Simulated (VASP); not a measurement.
# Na2CdCl4 (Pbam) in VASP: relaxation of cell and atoms with LDA

Aim: the relaxation of cell and atoms of Na2CdCl4 with LDA.

Program: VASP 6.6.1. These are calculated values, not measurements. Logs are shortened: lines on timing, memory, paths and dates and some standing lists are left out, and cuts for length are marked.

## 1. The cell of the first run

It takes space group Pbam (No. 55, orthorhombic). Conventional cell: a = 7.005 Å, b = 11.943 Å, c = 3.930 Å, α = 90.00°, β = 90.00°, γ = 90.00°. Na (site symmetry m) has 7 Cl at 2.81 to 3.44 Å and 5 Na at 3.85 to 4.55 Å and 4 Cd at 4.12 to 4.30 Å within 4.6 Å. Cd (site symmetry 2/m) has 6 Cl at 2.60 to 2.67 Å within 3.4 Å. Within 4.0 Å of Cl (site symmetry m) lie 2 Cd at 2.67 Å and 3 Na at 2.91 to 3.44 Å and 10 Cl at 3.63 to 3.93 Å. Cl (site symmetry m) has 1 Cd at 2.60 Å and 4 Na at 2.81 to 2.82 Å within 3.4 Å.

## 2. Relaxation of cell and atoms, LDA

Input file INCAR:

```
SYSTEM = Na2CdCl4
ALGO = Normal
EDIFF = 1E-7
EDIFFG = -0.01
ENCUT = 600
IBRION = 2
ISIF = 3
ISMEAR = -1
KPAR = 4
LASPH = .True.
LCHARG = .False.
LREAL = .False.
LWAVE = .False.
NELM = 80
NSW = 80
PREC = Accurate
SIGMA = 0.01
```

Input file KPOINTS:

```
k-points
0
Gamma
  4 3 7
  0 0 0
```

Input file POSCAR:

```
Na2CdCl4
1.0
    7.0048088000      0.0000000000      0.0000000000
    0.0000000000     11.9425902000      0.0000000000
    0.0000000000      0.0000000000      3.9301640000
Na Cd Cl
4 2 8
Direct
    0.0880213800      0.6835188900      0.5000000000
    0.9119786200      0.3164811100      0.5000000000
    0.4119786200      0.1835188900      0.5000000000
    0.5880213800      0.8164811100      0.5000000000
    0.5000000000      0.5000000000      0.0000000000
    0.0000000000      0.0000000000      0.0000000000
    0.7479776700      0.5438460200      0.5000000000
    0.2520223300      0.4561539800      0.5000000000
    0.1259451700      0.2043722900      0.0000000000
    0.8740548300      0.7956277100      0.0000000000
    0.6259451700      0.2956277100      0.0000000000
    0.3740548300      0.7043722900      0.0000000000
    0.2479776700      0.9561539800      0.5000000000
    0.7520223300      0.0438460200      0.5000000000
```

Potentials or basis: VASP PAW LDA potentials, release 64 (Na_pv, Cd, Cl).

Launch:

```bash
$ cat potpaw_LDA.64/Na_pv/POTCAR potpaw_LDA.64/Cd/POTCAR potpaw_LDA.64/Cl/POTCAR > POTCAR
$ mpirun -np 4 vasp_std > vasp.out
```

OUTCAR:

```text
SYSTEM = Na2CdCl4
   EDIFF = 1E-7
   EDIFFG = -0.01
   ENCUT = 600
   IBRION = 2
   ISIF = 3
   ISMEAR = -1
   LASPH = .True.
   LREAL = .False.
   NELM = 80
   NSW = 80
   PREC = Accurate

 ion  position               nearest neighbor table
   1  0.088  0.684  0.500-
   2  0.912  0.316  0.500-
   3  0.412  0.184  0.500-
   4  0.588  0.816  0.500-
   5  0.500  0.500  0.000-  11 2.60  12 2.60   7 2.67   8 2.67   7 2.67   8 2.67
   6  0.000  0.000  0.000-   9 2.60  10 2.60  13 2.67  14 2.67  13 2.67  14 2.67
   7  0.748  0.544  0.500-   5 2.67   5 2.67
   8  0.252  0.456  0.500-   5 2.67   5 2.67
   9  0.126  0.204  0.000-   6 2.60
  10  0.874  0.796  0.000-   6 2.60
  11  0.626  0.296  0.000-   5 2.60
  12  0.374  0.704  0.000-   5 2.60
  13  0.248  0.956  0.500-   6 2.67   6 2.67
  14  0.752  0.044  0.500-   6 2.67   6 2.67

  LATTYP: Found a simple orthorhombic cell.
 ALAT       =     3.9301640000
 B/A-ratio  =     1.7823197200
 C/A-ratio  =     3.0387002171

  Lattice vectors:

 A1 = (   0.0000000000,   0.0000000000,   3.9301640000)
 A2 = (   7.0048088000,   0.0000000000,   0.0000000000)
 A3 = (   0.0000000000,  11.9425902000,   0.0000000000)

Analysis of symmetry for initial positions (statically):
=====================================================================
 Subroutine PRICEL returns:
 Original cell was already a primitive cell.

 Routine SETGRP: Setting up the symmetry group for a
 simple orthorhombic supercell.

 Subroutine GETGRP returns: Found  8 space group operations
 (whereof  4 operations were pure point group operations)
 out of a pool of  8 trial point group operations.

The static configuration has the point symmetry C_2h.
 The point group associated with its full space group is D_2h.

Analysis of symmetry for dynamics (positions and initial velocities):
=====================================================================
 Subroutine PRICEL returns:
 Original cell was already a primitive cell.

 Routine SETGRP: Setting up the symmetry group for a
 simple orthorhombic supercell.

 Subroutine GETGRP returns: Found  8 space group operations
 (whereof  4 operations were pure point group operations)
 out of a pool of  8 trial point group operations.

The dynamic configuration has the point symmetry C_2h.
 The point group associated with its full space group is D_2h.

 Subroutine INISYM returns: Found  8 space group operations
 (whereof  4 operations are pure point group operations),
 and found     1 'primitive' translations

----------------------------------------------------------------------------------------

                                     Primitive cell

  volume of cell :     328.7801

  direct lattice vectors                    reciprocal lattice vectors
     7.004808800  0.000000000  0.000000000     0.142759071  0.000000000  0.000000000
     0.000000000 11.942590200  0.000000000     0.000000000  0.083733929  0.000000000
     0.000000000  0.000000000  3.930164000     0.000000000  0.000000000  0.254442308

  length of vectors
     7.004808800 11.942590200  3.930164000     0.142759071  0.083733929  0.254442308

  position of ions in fractional coordinates (direct lattice)
     0.088021380  0.683518890  0.500000000
     0.911978620  0.316481110  0.500000000
     0.411978620  0.183518890  0.500000000
     0.588021380  0.816481110  0.500000000
     0.500000000  0.500000000  0.000000000
     0.000000000  0.000000000  0.000000000
     0.747977670  0.543846020  0.500000000
     0.252022330  0.456153980  0.500000000
     0.125945170  0.204372290  0.000000000
     0.874054830  0.795627710  0.000000000
     0.625945170  0.295627710  0.000000000
     0.374054830  0.704372290  0.000000000
     0.247977670  0.956153980  0.500000000
     0.752022330  0.043846020  0.500000000

  ion indices of the primitive-cell ions
   primitive index   ion index
                 1           1
                 2           2
                 3           3
                 4           4
                 5           5
                 6           6
                 7           7
                 8           8
                 9           9
                10          10
                11          11
                12          12
                13          13
                14          14

----------------------------------------------------------------------------------------

 KPOINTS: k-points

Automatic generation of k-mesh.
 Grid dimensions read from file:
 generate k-points for:    4    3    7

 Generating k-lattice:

  Cartesian coordinates                     Fractional coordinates (reciprocal lattice)
     0.035689768  0.000000000  0.000000000     0.250000000  0.000000000  0.000000000
     0.000000000  0.027911310  0.000000000     0.000000000  0.333333333  0.000000000
     0.000000000  0.000000000  0.036348901     0.000000000  0.000000000  0.142857143

  Length of vectors
     0.035689768  0.027911310  0.036348901

  Shift w.r.t. Gamma in fractional coordinates (k-lattice)
     0.000000000  0.000000000  0.000000000

 Subroutine IBZKPT returns following result:
 ===========================================

 Found     24 irreducible k-points:

 Following reciprocal coordinates:
            Coordinates               Weight
  0.000000  0.000000  0.000000      1.000000
  0.250000  0.000000  0.000000      2.000000
  0.500000  0.000000  0.000000      1.000000
  0.000000  0.333333  0.000000      2.000000
  0.250000  0.333333  0.000000      4.000000
  0.500000  0.333333  0.000000      2.000000
[... 16 lines left out ...]
  0.250000  0.333333  0.428571      8.000000
  0.500000  0.333333  0.428571      4.000000
   k-points           NKPTS =     24   k-points in BZ     NKDIM =     24   number of bands    NBANDS=     64
   number of dos      NEDOS =    301   number of ions     NIONS =     14
   total plane-waves  NPLWV = 172032
   dimension x,y,z NGX =    56 NGY =   96 NGZ =   32
   dimension x,y,z NGXF=   112 NGYF=  192 NGZF=   64
   ions per type =               4   2   8
   NGX,Y,Z   is equivalent  to a cutoff of  13.29, 13.36, 13.54 a.u.
   NGXF,Y,Z  is equivalent  to a cutoff of  26.58, 26.73, 27.07 a.u.
 SYSTEM =  Na2CdCl4
   PREC   = accura    normal or accurate (medium, high low for compatibility)
   ISTART =      0    job   : 0-new  1-cont  2-samecut
   ICHARG =      2    charge: 1-file 2-atom 10-const
   ISPIN  =      1    spin polarized calculation?
   LNONCOLLINEAR =      F non collinear calculations
   LSORBIT =      F    spin-orbit coupling
   LASPH  =      T    aspherical Exc in radial PAW
   ENCUT  =  600.0 eV  44.10 Ry    6.64 a.u.  13.99 23.85  7.85*2*pi/ulx,y,z
   NELM   =     80;   NELMIN=  2; NELMDL= -5     # of ELM steps
   EDIFF  = 0.1E-06   stopping-criterion for ELM
   LREAL  =      F    real-space projection
   EDIFFG = -.1E-01   stopping-criterion for IOM
   NSW    =     80    number of steps for IOM
   IBRION =      2    ionic relax: 0-MD 1-quasi-New 2-CG
   NFREE  =      1    steps in history (QN), initial steepest desc. (CG)
   ISIF   =      3    stress and relaxation
   ISYM   =      2    0-nonsym 1-usesym 2-fastsym
   POTIM  = 0.5000    time-step for ionic-motion
   TEBEG  =    0.0;   TEEND  =   0.0 temperature during run
   PSTRESS=    0.0 pullay stress
   NELECT =     108.0000    total number of electrons
   NUPDOWN=      -1.0000    fix difference up-down
   EMIN   =  10.00;   EMAX   =-10.00  energy-range for DOS
   EFERMI =   0.00;   METHOD = LEGACY
   ISMEAR =    -1;   SIGMA  =   0.01  broadening in eV -4-tet -1-fermi 0-gaus
   EFERMI_NEDOS =   21; number of points for ismear=-14 and -15
   IALGO  =     38    algorithm
   IMIX   =      4    mixing-type and parameters
     AMIX     =   0.40;   BMIX     =  1.00
     AMIX_MAG =   1.60;   BMIX_MAG =  1.00
  volume/ion in A,a.u.               =      23.48       158.48
  Fermi-wavevector in a.u.,A,eV,Ry     =   1.129573  2.134583 17.360148  1.275935
  Thomas-Fermi vector in A             =   2.266267
   LORBIT       =      0    0 simple, 1 ext, 2 COOP (PROOUT), +10 PAW based schemes
   GGA     = CA    functional components
   LHFCALC =     F    Hartree Fock is set to
   AEXX    =    0.0000 exact exchange contribution
   IVDW    =     0    specifies the selected vdW correction
   LEPSILON=     F    determine dielectric tensor
   LRPA    =     F    only Hartree local field effects (RPA)
 conjugate gradient relaxation of ions
 non-spin polarized calculation
  energy-cutoff  :      600.00
  volume of cell :      328.78
 maximum number of plane-waves:     10996
 NGX is ok and might be reduce to    56
   NGX = 27   NGY = 47   NGZ = 15

--------------------------------------- Ionic step        1  -------------------------------------------

 number of electron     108.0000006 magnetization

 Free energy of the ion-electron system (eV)
  ---------------------------------------------------
  ext. energy  EPLUGINS =         0.00000000
  ---------------------------------------------------
  free energy    TOTEN  =       -47.89994320 eV

  energy without entropy =      -47.89994320  energy(sigma->0) =      -47.89994320

 E-fermi :  -0.2351     XC(G=0):  -8.9928

 val. band max:       -0.4704535944   @ k =   0.2500   0.0000   0.0000
 cond. band min:       2.9287502871   @ k =   0.0000   0.0000   0.0000
 fundamental gap:      3.3992038815
 Fermi energy:        -0.2350601664

 k-point     1 :       0.0000    0.0000    0.0000
  band No.  band energies     occupation
      1     -21.7170      2.00000
      2     -21.7167      2.00000
      3     -21.7140      2.00000
      4     -21.7119      2.00000
      5     -21.7105      2.00000
      6     -21.7088      2.00000
[... 1734 lines left out ...]
  FREE ENERGIE OF THE ION-ELECTRON SYSTEM (eV)
  ---------------------------------------------------
  free  energy   TOTEN  =       -48.0714064264 eV

  energy  without entropy=      -48.0714064264  energy(sigma->0) =      -48.07140643

[... ionic steps 4 to 10 ...]

--------------------------------------- Ionic step       11  -------------------------------------------

 number of electron     108.0000023 magnetization

------------------------ aborting loop because EDIFF is reached ----------------------------------------

  FORCE on cell =-STRESS in cart. coord.  units (eV):
  Direction    XX          YY          ZZ          XY          YZ          ZX
  --------------------------------------------------------------------------------------
  -------------------------------------------------------------------------------------
  Total        0.0805987      0.0950373      0.0801189     -0.0000000      0.0000000      0.0000000
  in kB        0.4241467      0.5001288      0.4216217     -0.0000000      0.0000000      0.0000000
  external PRESSURE =       0.4486324 kB  Pullay stress =       0.0000000 kB
[... 81 lines left out ...]
  energy  without entropy=      -48.0911109349  energy(sigma->0) =      -48.09111093

--------------------------------------- Ionic step       13  -------------------------------------------

 number of electron     108.0000024 magnetization

 Free energy of the ion-electron system (eV)
  ---------------------------------------------------
  ext. energy  EPLUGINS =         0.00000000
  ---------------------------------------------------
  free energy    TOTEN  =       -48.09117955 eV

  energy without entropy =      -48.09117955  energy(sigma->0) =      -48.09117955

 E-fermi :   0.4472     XC(G=0):  -9.3406

 val. band max:        0.1572951027   @ k =   0.2500   0.0000   0.0000
 cond. band min:       3.7162420758   @ k =   0.0000   0.0000   0.0000
 fundamental gap:      3.5589469731
 Fermi energy:         0.4472013174

 k-point     1 :       0.0000    0.0000    0.0000
  band No.  band energies     occupation
      1     -21.0768      2.00000
      2     -21.0760      2.00000
      3     -21.0687      2.00000
      4     -21.0663      2.00000
      5     -21.0652      2.00000
      6     -21.0622      2.00000
[... 1638 lines left out ...]
  FREE ENERGIE OF THE ION-ELECTRON SYSTEM (eV)
  ---------------------------------------------------
  free  energy   TOTEN  =       -48.0911795546 eV

  energy  without entropy=      -48.0911795546  energy(sigma->0) =      -48.09117955

 reached required accuracy - stopping structural energy minimisation
```

It took 12 min on 4 MPI ranks of Intel Xeon 6975P-C (Granite Rapids), shared host; peak memory 0.67 GiB.

What came out:

- Free energy: -48.0912 eV
- Relaxed volume: 21.77 Å³/atom
- Relaxed cell: a = 6.845 Å, b = 11.567 Å, c = 3.848 Å, α = 90.00°, β = 90.00°, γ = 90.00°
- Space group after relaxing (to 0.1 Å): Pbam (No. 55)
- Energy gained by relaxing: 13.7 meV/atom
- Ionic steps: 13
- Pressure after relaxing: 0.0 GPa
- Largest force after relaxing: 0.009 eV/Å
- Band gap on the k mesh: 3.56 eV (least direct gap 3.58 eV)

Forces on the atoms (eV/Å):
```
Na   0.001  0.003  0.000
Na  -0.001 -0.003  0.000
Na  -0.001  0.003  0.000
Na   0.001 -0.003  0.000
Cd   0.000  0.000  0.000
Cd   0.000  0.000  0.000
Cl  -0.001  0.003  0.000
Cl   0.001 -0.003  0.000
Cl  -0.009  0.000  0.000
Cl   0.009  0.000  0.000
Cl  -0.009  0.000  0.000
Cl   0.009  0.000  0.000
Cl  -0.001 -0.003  0.000
Cl   0.001  0.003  0.000
```

The path:
```
step  energy change (eV)  largest force (eV/Å)  pressure (GPa)  volume (Å³)
   1              0.0000                0.2120           -2.55       328.78
   2             -0.1696                0.1130           -0.38       311.31
   3             -0.1715                0.1462           -0.09       309.42
   4             -0.1793                0.1101           -0.08       308.30
   5             -0.1891                0.0213            0.01       304.97
   6             -0.1891                0.0212            0.01       305.06
   7             -0.1899                0.0176            0.00       305.00
   8             -0.1904                0.0243           -0.02       304.91
   9             -0.1907                0.0174            0.02       304.66
  10             -0.1910                0.0189            0.08       304.22
  11             -0.1912                0.0115            0.04       304.45
  12             -0.1912                0.0151           -0.05       304.96
  13             -0.1912                0.0095            0.00       304.71
```

Final structure:
```
Na Cd Cl
1.0
     6.84499    0.00000    0.00000
     0.00000   11.56707    0.00000
     0.00000    0.00000    3.84850
Na Cd Cl
4 2 8
Direct
  0.08928 0.68231 0.50000
  0.91072 0.31769 0.50000
  0.41072 0.18231 0.50000
  0.58928 0.81769 0.50000
  0.50000 0.50000 0.00000
  0.00000 0.00000 0.00000
  0.74920 0.54461 0.50000
  0.25080 0.45539 0.50000
  0.12730 0.20692 0.00000
  0.87270 0.79308 0.00000
  0.62730 0.29308 0.00000
  0.37270 0.70692 0.00000
  0.24920 0.95539 0.50000
  0.75080 0.04461 0.50000
```

Levels at points of the mesh, in eV from the valence-band top:
```tsv
k point	band 52	band 53	band 54	band 55	band 56	band 57
(0.00, 0.00, 0.00)	-0.20	-0.15	-0.03	3.56	4.79	6.14
(0.50, 0.00, 0.00)	-0.27	-0.07	-0.07	4.58	4.58	6.11
```

Caveat: an odd mesh through Γ misses points on the zone boundary, where band edges can lie.
